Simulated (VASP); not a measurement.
# CsRb2AlBr6 (Fm-3m) in VASP: single point with PBEsol

Aim: the single point of CsRb2AlBr6 with PBEsol.

All numbers are computed with VASP 6.6.1; they aren't measurements. Logs are shortened: lines on timing, memory, paths and dates and some standing lists are left out, and cuts for length are marked.

## 1. The cell of the first run

The structure is cubic, space group Fm-3m (No. 225). Conventional cell: a = 11.801 Å, b = 11.801 Å, c = 11.801 Å, α = 90.00°, β = 90.00°, γ = 90.00°. Cs (site symmetry m-3m) has 6 Br at 3.38 Å within 4.4 Å. Rb (site symmetry -43m) has 12 Br at 4.19 Å and 4 Al at 5.11 Å and 4 Cs at 5.11 Å within 5.5 Å. Al (site symmetry m-3m) has 6 Br at 2.53 Å within 3.3 Å. Br (site symmetry 4mm) has 1 Al at 2.53 Å and 1 Cs at 3.38 Å within 3.4 Å.

## 2. Single point, PBEsol

Contents of INCAR:

```
PREC = Accurate
ENCUT = 500
EDIFF = 1E-6
ISMEAR = 0
SIGMA = 0.01
LREAL = F
LASPH = T
NELM = 120
ALGO = Normal
ISIF = 2
LWAVE = F
LCHARG = F
GGA = PS
NBANDS = 47
GGA_COMPAT = F
```

Contents of KPOINTS:

```
Automatic mesh
0
Gamma
  3 3 3
```

Contents of POSCAR:

```
CsRb2AlBr6
1.0
    0.0000000000      5.9006500000      5.9006500000
    5.9006500000      0.0000000000      5.9006500000
    5.9006500000      5.9006500000      0.0000000000
Cs Rb Al Br
1 2 1 6
Direct
    0.5000000000      0.5000000000      0.5000000000
    0.7500000000      0.7500000000      0.7500000000
    0.2500000000      0.2500000000      0.2500000000
    0.0000000000      0.0000000000      0.0000000000
    0.7860000000      0.2140000000      0.2140000000
    0.2140000000      0.2140000000      0.7860000000
    0.7860000000      0.7860000000      0.2140000000
    0.2140000000      0.7860000000      0.2140000000
    0.7860000000      0.2140000000      0.7860000000
    0.2140000000      0.7860000000      0.7860000000
```

Potentials or basis: VASP PAW PBE potentials, release 64 (Cs_sv, Rb_sv, Al, Br).

Started as:

```
> cat potpaw_PBE.64/Cs_sv/POTCAR potpaw_PBE.64/Rb_sv/POTCAR potpaw_PBE.64/Al/POTCAR potpaw_PBE.64/Br/POTCAR > POTCAR
> mpirun -np 1 vasp_std > vasp.out
```

OUTCAR:

```text
PREC = Accurate
   ENCUT = 500
   EDIFF = 1E-6
   ISMEAR = 0
   LREAL = F
   LASPH = T
   NELM = 120
   ISIF = 2
   GGA = PS

 ion  position               nearest neighbor table
   1  0.500  0.500  0.500-
   2  0.750  0.750  0.750-   7 4.19   9 4.19  10 4.19   5 4.19   7 4.19   8 4.19   5 4.19   6 4.19
                             9 4.19   6 4.19   8 4.19  10 4.19
   3  0.250  0.250  0.250-   5 4.19   7 4.19   9 4.19   7 4.19   8 4.19  10 4.19   6 4.19   9 4.19
                            10 4.19   5 4.19   6 4.19   8 4.19
   4  0.000  0.000  0.000-   5 2.53   6 2.53   7 2.53   8 2.53   9 2.53  10 2.53
   5  0.786  0.214  0.214-   4 2.53   2 4.19   3 4.19   2 4.19   3 4.19
   6  0.214  0.214  0.786-   4 2.53   2 4.19   3 4.19   2 4.19   3 4.19
   7  0.786  0.786  0.214-   4 2.53   2 4.19   2 4.19   3 4.19   3 4.19
   8  0.214  0.786  0.214-   4 2.53   2 4.19   3 4.19   2 4.19   3 4.19
   9  0.786  0.214  0.786-   4 2.53   2 4.19   2 4.19   3 4.19   3 4.19
  10  0.214  0.786  0.786-   4 2.53   2 4.19   2 4.19   3 4.19   3 4.19

  LATTYP: Found a face centered cubic cell.
 ALAT       =    11.8013000000

  Lattice vectors:

 A1 = (   0.0000000000,   5.9006500000,   5.9006500000)
 A2 = (   5.9006500000,   0.0000000000,   5.9006500000)
 A3 = (   5.9006500000,   5.9006500000,   0.0000000000)

Analysis of symmetry for initial positions (statically):
=====================================================================
 Subroutine PRICEL returns:
 Original cell was already a primitive cell.

 Routine SETGRP: Setting up the symmetry group for a
 face centered cubic supercell.

 Subroutine GETGRP returns: Found 48 space group operations
 (whereof 48 operations were pure point group operations)
 out of a pool of 48 trial point group operations.

The static configuration has the point symmetry O_h .

Analysis of symmetry for dynamics (positions and initial velocities):
=====================================================================
 Subroutine PRICEL returns:
 Original cell was already a primitive cell.

 Routine SETGRP: Setting up the symmetry group for a
 face centered cubic supercell.

 Subroutine GETGRP returns: Found 48 space group operations
 (whereof 48 operations were pure point group operations)
 out of a pool of 48 trial point group operations.

The dynamic configuration has the point symmetry O_h .

 Subroutine INISYM returns: Found 48 space group operations
 (whereof 48 operations are pure point group operations),
 and found     1 'primitive' translations

----------------------------------------------------------------------------------------

                                     Primitive cell

  volume of cell :     410.8938

  direct lattice vectors                    reciprocal lattice vectors
     0.000000000  5.900650000  5.900650000    -0.084736427  0.084736427  0.084736427
     5.900650000  0.000000000  5.900650000     0.084736427 -0.084736427  0.084736427
     5.900650000  5.900650000  0.000000000     0.084736427  0.084736427 -0.084736427

  length of vectors
     8.344779257  8.344779257  8.344779257     0.146767797  0.146767797  0.146767797

  position of ions in fractional coordinates (direct lattice)
     0.500000000  0.500000000  0.500000000
     0.750000000  0.750000000  0.750000000
     0.250000000  0.250000000  0.250000000
     0.000000000  0.000000000  0.000000000
     0.786000000  0.214000000  0.214000000
     0.214000000  0.214000000  0.786000000
     0.786000000  0.786000000  0.214000000
     0.214000000  0.786000000  0.214000000
     0.786000000  0.214000000  0.786000000
     0.214000000  0.786000000  0.786000000

  ion indices of the primitive-cell ions
   primitive index   ion index
                 1           1
                 2           2
                 3           3
                 4           4
                 5           5
                 6           6
                 7           7
                 8           8
                 9           9
                10          10

----------------------------------------------------------------------------------------

 KPOINTS: Automatic mesh

Automatic generation of k-mesh.
 Grid dimensions read from file:
 generate k-points for:    3    3    3

 Generating k-lattice:

  Cartesian coordinates                     Fractional coordinates (reciprocal lattice)
    -0.028245476  0.028245476  0.028245476     0.333333333  0.000000000  0.000000000
     0.028245476 -0.028245476  0.028245476     0.000000000  0.333333333  0.000000000
     0.028245476  0.028245476 -0.028245476     0.000000000  0.000000000  0.333333333

  Length of vectors
     0.048922599  0.048922599  0.048922599

  Shift w.r.t. Gamma in fractional coordinates (k-lattice)
     0.000000000  0.000000000  0.000000000

 Subroutine IBZKPT returns following result:
 ===========================================

 Found      4 irreducible k-points:

 Following reciprocal coordinates:
            Coordinates               Weight
  0.000000  0.000000  0.000000      1.000000
  0.333333  0.000000  0.000000      8.000000
  0.333333  0.333333  0.000000      6.000000
 -0.333333  0.333333  0.000000     12.000000
   k-points           NKPTS =      4   k-points in BZ     NKDIM =      4   number of bands    NBANDS=     47
   number of dos      NEDOS =    301   number of ions     NIONS =     10
   total plane-waves  NPLWV = 262144
   dimension x,y,z NGX =    64 NGY =   64 NGZ =   64
   dimension x,y,z NGXF=   128 NGYF=  128 NGZF=  128
   ions per type =               1   2   1   6
   NGX,Y,Z   is equivalent  to a cutoff of  12.75, 12.75, 12.75 a.u.
   NGXF,Y,Z  is equivalent  to a cutoff of  25.50, 25.50, 25.50 a.u.
 SYSTEM =  unknown system
   PREC   = accura    normal or accurate (medium, high low for compatibility)
   ISTART =      0    job   : 0-new  1-cont  2-samecut
   ICHARG =      2    charge: 1-file 2-atom 10-const
   ISPIN  =      1    spin polarized calculation?
   LNONCOLLINEAR =      F non collinear calculations
   LSORBIT =      F    spin-orbit coupling
   LASPH  =      T    aspherical Exc in radial PAW
   ENCUT  =  500.0 eV  36.75 Ry    6.06 a.u.  15.21 15.21 15.21*2*pi/ulx,y,z
   NELM   =    120;   NELMIN=  2; NELMDL= -5     # of ELM steps
   EDIFF  = 0.1E-05   stopping-criterion for ELM
   LREAL  =      F    real-space projection
   EDIFFG = 0.1E-04   stopping-criterion for IOM
   NSW    =      0    number of steps for IOM
   IBRION =     -1    ionic relax: 0-MD 1-quasi-New 2-CG
   NFREE  =      0    steps in history (QN), initial steepest desc. (CG)
   ISIF   =      2    stress and relaxation
   ISYM   =      2    0-nonsym 1-usesym 2-fastsym
   POTIM  = 0.5000    time-step for ionic-motion
   TEBEG  =    0.0;   TEEND  =   0.0 temperature during run
   PSTRESS=    0.0 pullay stress
   NELECT =      72.0000    total number of electrons
   NUPDOWN=      -1.0000    fix difference up-down
   EMIN   =  10.00;   EMAX   =-10.00  energy-range for DOS
   EFERMI =   0.00;   METHOD = LEGACY
   ISMEAR =     0;   SIGMA  =   0.01  broadening in eV -4-tet -1-fermi 0-gaus
   EFERMI_NEDOS =   21; number of points for ismear=-14 and -15
   IALGO  =     38    algorithm
   IMIX   =      4    mixing-type and parameters
     AMIX     =   0.40;   BMIX     =  1.00
     AMIX_MAG =   1.60;   BMIX_MAG =  1.00
  volume/ion in A,a.u.               =      41.09       277.28
  Fermi-wavevector in a.u.,A,eV,Ry     =   0.916099  1.731176 11.418521  0.839238
  Thomas-Fermi vector in A             =   2.040916
   LORBIT       =      0    0 simple, 1 ext, 2 COOP (PROOUT), +10 PAW based schemes
   GGA     = PS    functional components
   LHFCALC =     F    Hartree Fock is set to
   AEXX    =    0.0000 exact exchange contribution
   IVDW    =     0    specifies the selected vdW correction
   LEPSILON=     F    determine dielectric tensor
   LRPA    =     F    only Hartree local field effects (RPA)
 non-spin polarized calculation
 Gauss-broadening in eV      SIGMA  =   0.01
  energy-cutoff  :      500.00
  volume of cell :      410.89
 maximum number of plane-waves:     10453
 NGX is ok and might be reduce to    64
   NGX = 31   NGY = 31   NGZ = 31

 number of electron      72.0000002 magnetization

 Free energy of the ion-electron system (eV)
  ---------------------------------------------------
  ext. energy  EPLUGINS =         0.00000000
  ---------------------------------------------------
  free energy    TOTEN  =       -32.61193020 eV

  energy without entropy =      -32.61193020  energy(sigma->0) =      -32.61193020

 E-fermi :  -0.9014     XC(G=0):  -7.2189

 val. band max:       -1.0259197899   @ k =   0.0000   0.0000   0.0000
 cond. band min:       2.2195755014   @ k =   0.0000   0.0000   0.0000
 fundamental gap:      3.2454952913
 Fermi energy:        -0.9013603803

 k-point     1 :       0.0000    0.0000    0.0000
  band No.  band energies     occupation
      1     -26.8489      2.00000
      2     -26.8486      2.00000
      3     -20.8376      2.00000
      4     -14.5899      2.00000
      5     -14.0956      2.00000
      6     -14.0956      2.00000
[... 39 lines left out ...]
     46       5.0227      0.00000
     47       5.0227      0.00000

 k-point     2 :       0.3333    0.0000    0.0000
  band No.  band energies     occupation
      1     -26.8488      2.00000
      2     -26.8486      2.00000
      3     -20.8375      2.00000
      4     -14.5983      2.00000
      5     -14.0878      2.00000
      6     -14.0806      2.00000
[... 39 lines left out ...]
     46       5.3869      0.00000
     47       5.4505      0.00000

 k-point     3 :       0.3333    0.3333    0.0000
  band No.  band energies     occupation
      1     -26.8488      2.00000
      2     -26.8486      2.00000
      3     -20.8375      2.00000
      4     -14.5899      2.00000
      5     -14.0985      2.00000
      6     -14.0985      2.00000
[... 39 lines left out ...]
     46       5.4595      0.00000
     47       5.4595      0.00000

 k-point     4 :      -0.3333    0.3333    0.0000
  band No.  band energies     occupation
      1     -26.8487      2.00000
      2     -26.8487      2.00000
      3     -20.8375      2.00000
      4     -14.5928      2.00000
      5     -14.0993      2.00000
      6     -14.0866      2.00000
[... 39 lines left out ...]
     46       5.6604      0.00000
     47       5.9719      0.00000

------------------------ aborting loop because EDIFF is reached ----------------------------------------

  FORCE on cell =-STRESS in cart. coord.  units (eV):
  Direction    XX          YY          ZZ          XY          YZ          ZX
  --------------------------------------------------------------------------------------
  -------------------------------------------------------------------------------------
  Total       -2.3799528     -2.3799528     -2.3799528     -0.0000000      0.0000000     -0.0000000
  in kB       -9.2800297     -9.2800297     -9.2800297     -0.0000000      0.0000000     -0.0000000
  external PRESSURE =      -9.2800297 kB  Pullay stress =       0.0000000 kB

 VOLUME and BASIS-vectors are now :
 -----------------------------------------------------------------------------
  energy-cutoff  :      500.00
  volume of cell :      410.89
      direct lattice vectors                 reciprocal lattice vectors
     0.000000000  5.900650000  5.900650000    -0.084736427  0.084736427  0.084736427
     5.900650000  0.000000000  5.900650000     0.084736427 -0.084736427  0.084736427
     5.900650000  5.900650000  0.000000000     0.084736427  0.084736427 -0.084736427

 POSITION                                       TOTAL-FORCE (eV/Angst)
 -----------------------------------------------------------------------------------
      5.90065      5.90065      5.90065        -0.000000     -0.000000      0.000000
      8.85098      8.85098      8.85098         0.000000      0.000000      0.000000
      2.95032      2.95032      2.95032         0.000000     -0.000000      0.000000
      0.00000      0.00000      0.00000         0.000000      0.000000      0.000000
      2.52548      5.90065      5.90065        -0.108456      0.000000      0.000000
      5.90065      5.90065      2.52548         0.000000      0.000000     -0.108456
      5.90065      5.90065      9.27582         0.000000      0.000000      0.108456
      5.90065      2.52548      5.90065         0.000000     -0.108456      0.000000
      5.90065      9.27582      5.90065         0.000000      0.108456      0.000000
      9.27582      5.90065      5.90065         0.108456      0.000000      0.000000
 -----------------------------------------------------------------------------------
    total drift:                                0.000000      0.000000     -0.000000

  FREE ENERGIE OF THE ION-ELECTRON SYSTEM (eV)
  ---------------------------------------------------
  free  energy   TOTEN  =       -32.6119302041 eV

  energy  without entropy=      -32.6119302041  energy(sigma->0) =      -32.61193020
```

Run time: 2.9 min. Hardware: 1 thread of AMD EPYC, shared host; peak memory 0.55 GiB.

What came out:

- Free energy: -32.6119 eV
- Pressure: -0.9 GPa
- Largest force: 0.108 eV/Å
- Band gap on the k mesh: 3.25 eV

Forces in eV/Å, atoms in the order of the input:
```
Cs   0.000  0.000  0.000
Rb   0.000  0.000  0.000
Rb   0.000  0.000  0.000
Al   0.000  0.000  0.000
Br  -0.108  0.000  0.000
Br   0.000  0.000 -0.108
Br   0.000  0.000  0.108
Br   0.000 -0.108  0.000
Br   0.000  0.108  0.000
Br   0.108  0.000  0.000
```

Caveat: the PAW data sets were made with another functional, which shifts forces and pressure a little; spin-orbit coupling is left out, which moves the levels of the heavy elements.
